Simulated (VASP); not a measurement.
# TiB4Mo (P6/mmm) in VASP: a series of runs, part 2 of 2

VASP 6.6.1. Earlier steps stand in the parts before.

## 4. Single point, PBEsol

INCAR

```
SYSTEM = TiB4Mo
PREC     = Accurate       ! precision mode
ENCUT    = 500            ! plane-wave cutoff, eV
EDIFF    = 1E-6           ! SCF threshold, eV
ISMEAR   = 0              ! smearing method
SIGMA    = 0.05           ! smearing width, eV
LREAL    = .FALSE.        ! projectors in reciprocal space
LASPH    = .TRUE.         ! aspherical terms in the spheres
NELM     = 120            ! most SCF steps
ALGO     = Normal         ! electronic algorithm
ISIF     = 2              ! what is computed and relaxed
LWAVE    = .FALSE.        ! write WAVECAR
LCHARG   = .FALSE.        ! write CHGCAR
GGA      = PS             ! functional
NBANDS   = 28             ! bands
GGA_COMPAT= .FALSE.
```

KPOINTS

```
regular mesh
0
G
  6 6 3
  0 0 0
```

POSCAR

```
TiB4Mo
1.0
    3.0531438900      0.0000000000      0.0000000000
   -1.5265719400      2.6441001700      0.0000000000
    0.0000000000      0.0000000000      6.4505920000
Ti B Mo
1 4 1
Direct
    0.0000000000      0.0000000000      0.5000000000
    0.3333333263      0.6666666679      0.7438019999
    0.3333333263      0.6666666679      0.2561980001
    0.6666666685      0.3333333283      0.7438019999
    0.6666666685      0.3333333283      0.2561980001
    0.0000000000      0.0000000000      0.0000000000
```

Potentials or basis: VASP PAW PBE potentials, release 64 (Ti_sv, B, Mo_sv).

Started as:

```sh
> cat potpaw_PBE.64/Ti_sv/POTCAR potpaw_PBE.64/B/POTCAR potpaw_PBE.64/Mo_sv/POTCAR > POTCAR
> mpirun -np 1 vasp_std > vasp.out
```

OUTCAR:

```text
SYSTEM = TiB4Mo
   PREC = Accurate
   ENCUT = 500
   EDIFF = 1E-6
   ISMEAR = 0
   LREAL = .FALSE.
   LASPH = .TRUE.
   NELM = 120
   ISIF = 2
   GGA = PS

 ion  position               nearest neighbor table
   1  0.000  0.000  0.500-   2 2.36   3 2.36   4 2.36   5 2.36   2 2.36   3 2.36   4 2.36   5 2.36
                             4 2.36   5 2.36   2 2.36   3 2.36
   2  0.333  0.667  0.744-   4 1.76   4 1.76   4 1.76   1 2.36   1 2.36   1 2.36   6 2.42   6 2.42
                             6 2.42
   3  0.333  0.667  0.256-   5 1.76   5 1.76   5 1.76   1 2.36   1 2.36   1 2.36   6 2.42   6 2.42
                             6 2.42
   4  0.667  0.333  0.744-   2 1.76   2 1.76   2 1.76   1 2.36   1 2.36   1 2.36   6 2.42   6 2.42
                             6 2.42
   5  0.667  0.333  0.256-   3 1.76   3 1.76   3 1.76   1 2.36   1 2.36   1 2.36   6 2.42   6 2.42
                             6 2.42
   6  0.000  0.000  0.000-   2 2.42   3 2.42   4 2.42   5 2.42   2 2.42   3 2.42   4 2.42   5 2.42
                             4 2.42   5 2.42   2 2.42   3 2.42

  LATTYP: Found a hexagonal cell.
 ALAT       =     3.0531438900
 C/A-ratio  =     2.1127703876

  Lattice vectors:

[... 179 lines left out ...]
 cond. band min:      11.4864373221   @ k =   0.5000   0.0000   0.0000
 fundamental gap:      0.1281275953
 Fermi energy:        11.3657442015

 k-point     1 :       0.0000    0.0000    0.0000
  band No.  band energies     occupation
      1     -50.5025      2.00000
      2     -45.6355      2.00000
      3     -24.7870      2.00000
      4     -24.3716      2.00000
      5     -24.3716      2.00000
      6     -22.2465      2.00000
[... 423 lines left out ...]
     27      17.3445      0.00000
     28      17.3446      0.00000

------------------------ aborting loop because EDIFF is reached ----------------------------------------

  FORCE on cell =-STRESS in cart. coord.  units (eV):
  Direction    XX          YY          ZZ          XY          YZ          ZX
  --------------------------------------------------------------------------------------
  -------------------------------------------------------------------------------------
  Total       -2.1515215     -2.1515215     -1.9722856     -0.0000000      0.0000000      0.0000000
  in kB      -66.1959646    -66.1959646    -60.6814072     -0.0000001      0.0000000      0.0000000
  external PRESSURE =     -64.3577788 kB  Pullay stress =       0.0000000 kB

 VOLUME and BASIS-vectors are now :
 -----------------------------------------------------------------------------
  energy-cutoff  :      500.00
  volume of cell :       52.07
      direct lattice vectors                 reciprocal lattice vectors
     3.053143890  0.000000000  0.000000000     0.327531239  0.189100248  0.000000000
    -1.526571940  2.644100170  0.000000000     0.000000000  0.378200498  0.000000000
     0.000000000  0.000000000  6.450592000     0.000000000  0.000000000  0.155024531

 POSITION                                       TOTAL-FORCE (eV/Angst)
 -----------------------------------------------------------------------------------
      0.00000      0.00000      3.22530        -0.000000      0.000000      0.000000
     -0.00000      1.76273      4.79796         0.000000     -0.000000      0.020797
     -0.00000      1.76273      1.65263        -0.000000      0.000000     -0.020797
      1.52657      0.88137      4.79796        -0.000000      0.000000      0.020797
      1.52657      0.88137      1.65263         0.000000      0.000000     -0.020797
      0.00000      0.00000      0.00000        -0.000000      0.000000      0.000000
 -----------------------------------------------------------------------------------
    total drift:                                0.000000      0.000000      0.000000

  FREE ENERGIE OF THE ION-ELECTRON SYSTEM (eV)
  ---------------------------------------------------
  free  energy   TOTEN  =       -52.7191345545 eV

  energy  without entropy=      -52.7160656203  energy(sigma->0) =      -52.71760009
```

Wall time 10 s (1 thread of Intel Xeon 6975P-C (Granite Rapids), shared host); peak memory 0.17 GiB.

Results:

```yaml
Free_energy: -52.7191 eV
Pressure: -6.4 GPa
Largest_force: 0.021 eV/Å
Band_gap_on_the_k_mesh: zero (bands 19 and 20 overlap by 1.71 eV)
```

Forces in eV/Å, atoms in the order of the input:
```
Ti   0.000  0.000  0.000
B    0.000  0.000  0.021
B    0.000  0.000 -0.021
B    0.000  0.000  0.021
B    0.000  0.000 -0.021
Mo   0.000  0.000  0.000
```

Stress tensor (GPa, compression positive):
```
-6.62  0.00  0.00
 0.00 -6.62  0.00
 0.00  0.00 -6.07
```

Levels at points of the mesh, in eV from the Fermi level:
| k point | band 17 | band 18 | band 19 | band 20 | band 21 | band 22 |
| --- | --- | --- | --- | --- | --- | --- |
| (0.00, 0.00, 0.00) | -1.84 | -1.47 | -1.47 | -0.98 | -0.98 | 0.82 |
| (0.50, 0.00, 0.00) | -3.77 | -3.60 | 0.12 | 1.35 | 1.54 | 2.36 |

Caveat: the k points lie up to 0.40 Å⁻¹ apart, too coarse for converged energies and pressures of a metal; the PAW data sets were made with another functional, which shifts forces and pressure a little.

## 5. Single point, PBEsol

INCAR

```
SYSTEM = TiB4Mo
PREC = Accurate ; ENCUT = 500
EDIFF = 1E-6 ; ISMEAR = 0
SIGMA = 0.05 ; LREAL = .FALSE.
LASPH = .TRUE. ; NELM = 120
ALGO = Normal ; ISIF = 2
LWAVE = .FALSE. ; LCHARG = .FALSE.
GGA = PS ; NBANDS = 28
GGA_COMPAT = .FALSE.
```

KPOINTS

```
regular mesh
0
G
  8 8 4
  0 0 0
```

POSCAR is that of step 4.

Started as:

```sh
> cat potpaw_PBE.64/Ti_sv/POTCAR potpaw_PBE.64/B/POTCAR potpaw_PBE.64/Mo_sv/POTCAR > POTCAR
> mpirun -np 1 vasp_std > vasp.out
```

Wall time 16 s (1 thread of Intel Xeon 6975P-C (Granite Rapids), shared host); peak memory 0.19 GiB.

The run converged. Its results:

```yaml
Free_energy: -52.7493 eV
Pressure: -6.6 GPa
Largest_force: 0.076 eV/Å
Band_gap_on_the_k_mesh: zero (bands 19 and 20 overlap by 1.65 eV)
```

Forces in eV/Å, atoms in the order of the input:
```
Ti   0.000  0.000  0.000
B    0.000  0.000  0.076
B    0.000  0.000 -0.076
B    0.000  0.000  0.076
B    0.000  0.000 -0.076
Mo   0.000  0.000  0.000
```

Stress tensor (GPa, compression positive):
```
-6.08  0.00  0.00
 0.00 -6.08  0.00
 0.00  0.00 -7.72
```

Levels at points of the mesh, in eV from the Fermi level:
```
           k point  band 15  band 16  band 17  band 18  band 19  band 20  band 21  band 22  band 23  band 24
(0.00, 0.00, 0.00)    -2.97    -1.85    -1.85    -1.50    -1.50    -0.96    -0.96     0.80     0.98     0.98
(0.50, 0.00, 0.00)    -4.57    -4.09    -3.77    -3.62     0.12     1.42     1.53     2.35     2.41     2.54
(0.00, 0.00, 0.50)    -2.82    -2.82    -1.56    -1.44    -1.44    -0.09    -0.04    -0.04     1.03     1.03
(0.50, 0.00, 0.50)    -4.88    -4.59    -3.68    -3.25     0.45     0.97     1.44     1.64     2.39     2.49
```

Caveat: the cell stands under tension; the PAW data sets were made with another functional, which shifts forces and pressure a little.

## 6. Overview

| k mesh | gap on the mesh (eV) | pressure (GPa) | largest force (eV/Å) |
| --- | --- | --- | --- |
| 3 × 3 × 1 | none | -3.6 | 0.05 |
| 4 × 4 × 2 | none | -5.8 | 0.28 |
| 6 × 6 × 3 | none | -6.4 | 0.02 |
| 8 × 8 × 4 | none | -6.6 | 0.08 |

Alike in all rows: task single point; level PBEsol; potentials or basis VASP PAW PBE potentials, release 64 (Ti_sv, B, Mo_sv); no spin polarisation; cell as given; cutoff (eV) 500; smearing gaussian 0.05 eV.

Caveats: some runs use coarse meshes; the PAW data sets were made with another functional, which shifts forces and pressure a little; the cell stands under tension (at least some runs).

Absolute energies hang on the potentials; compare differences alone.
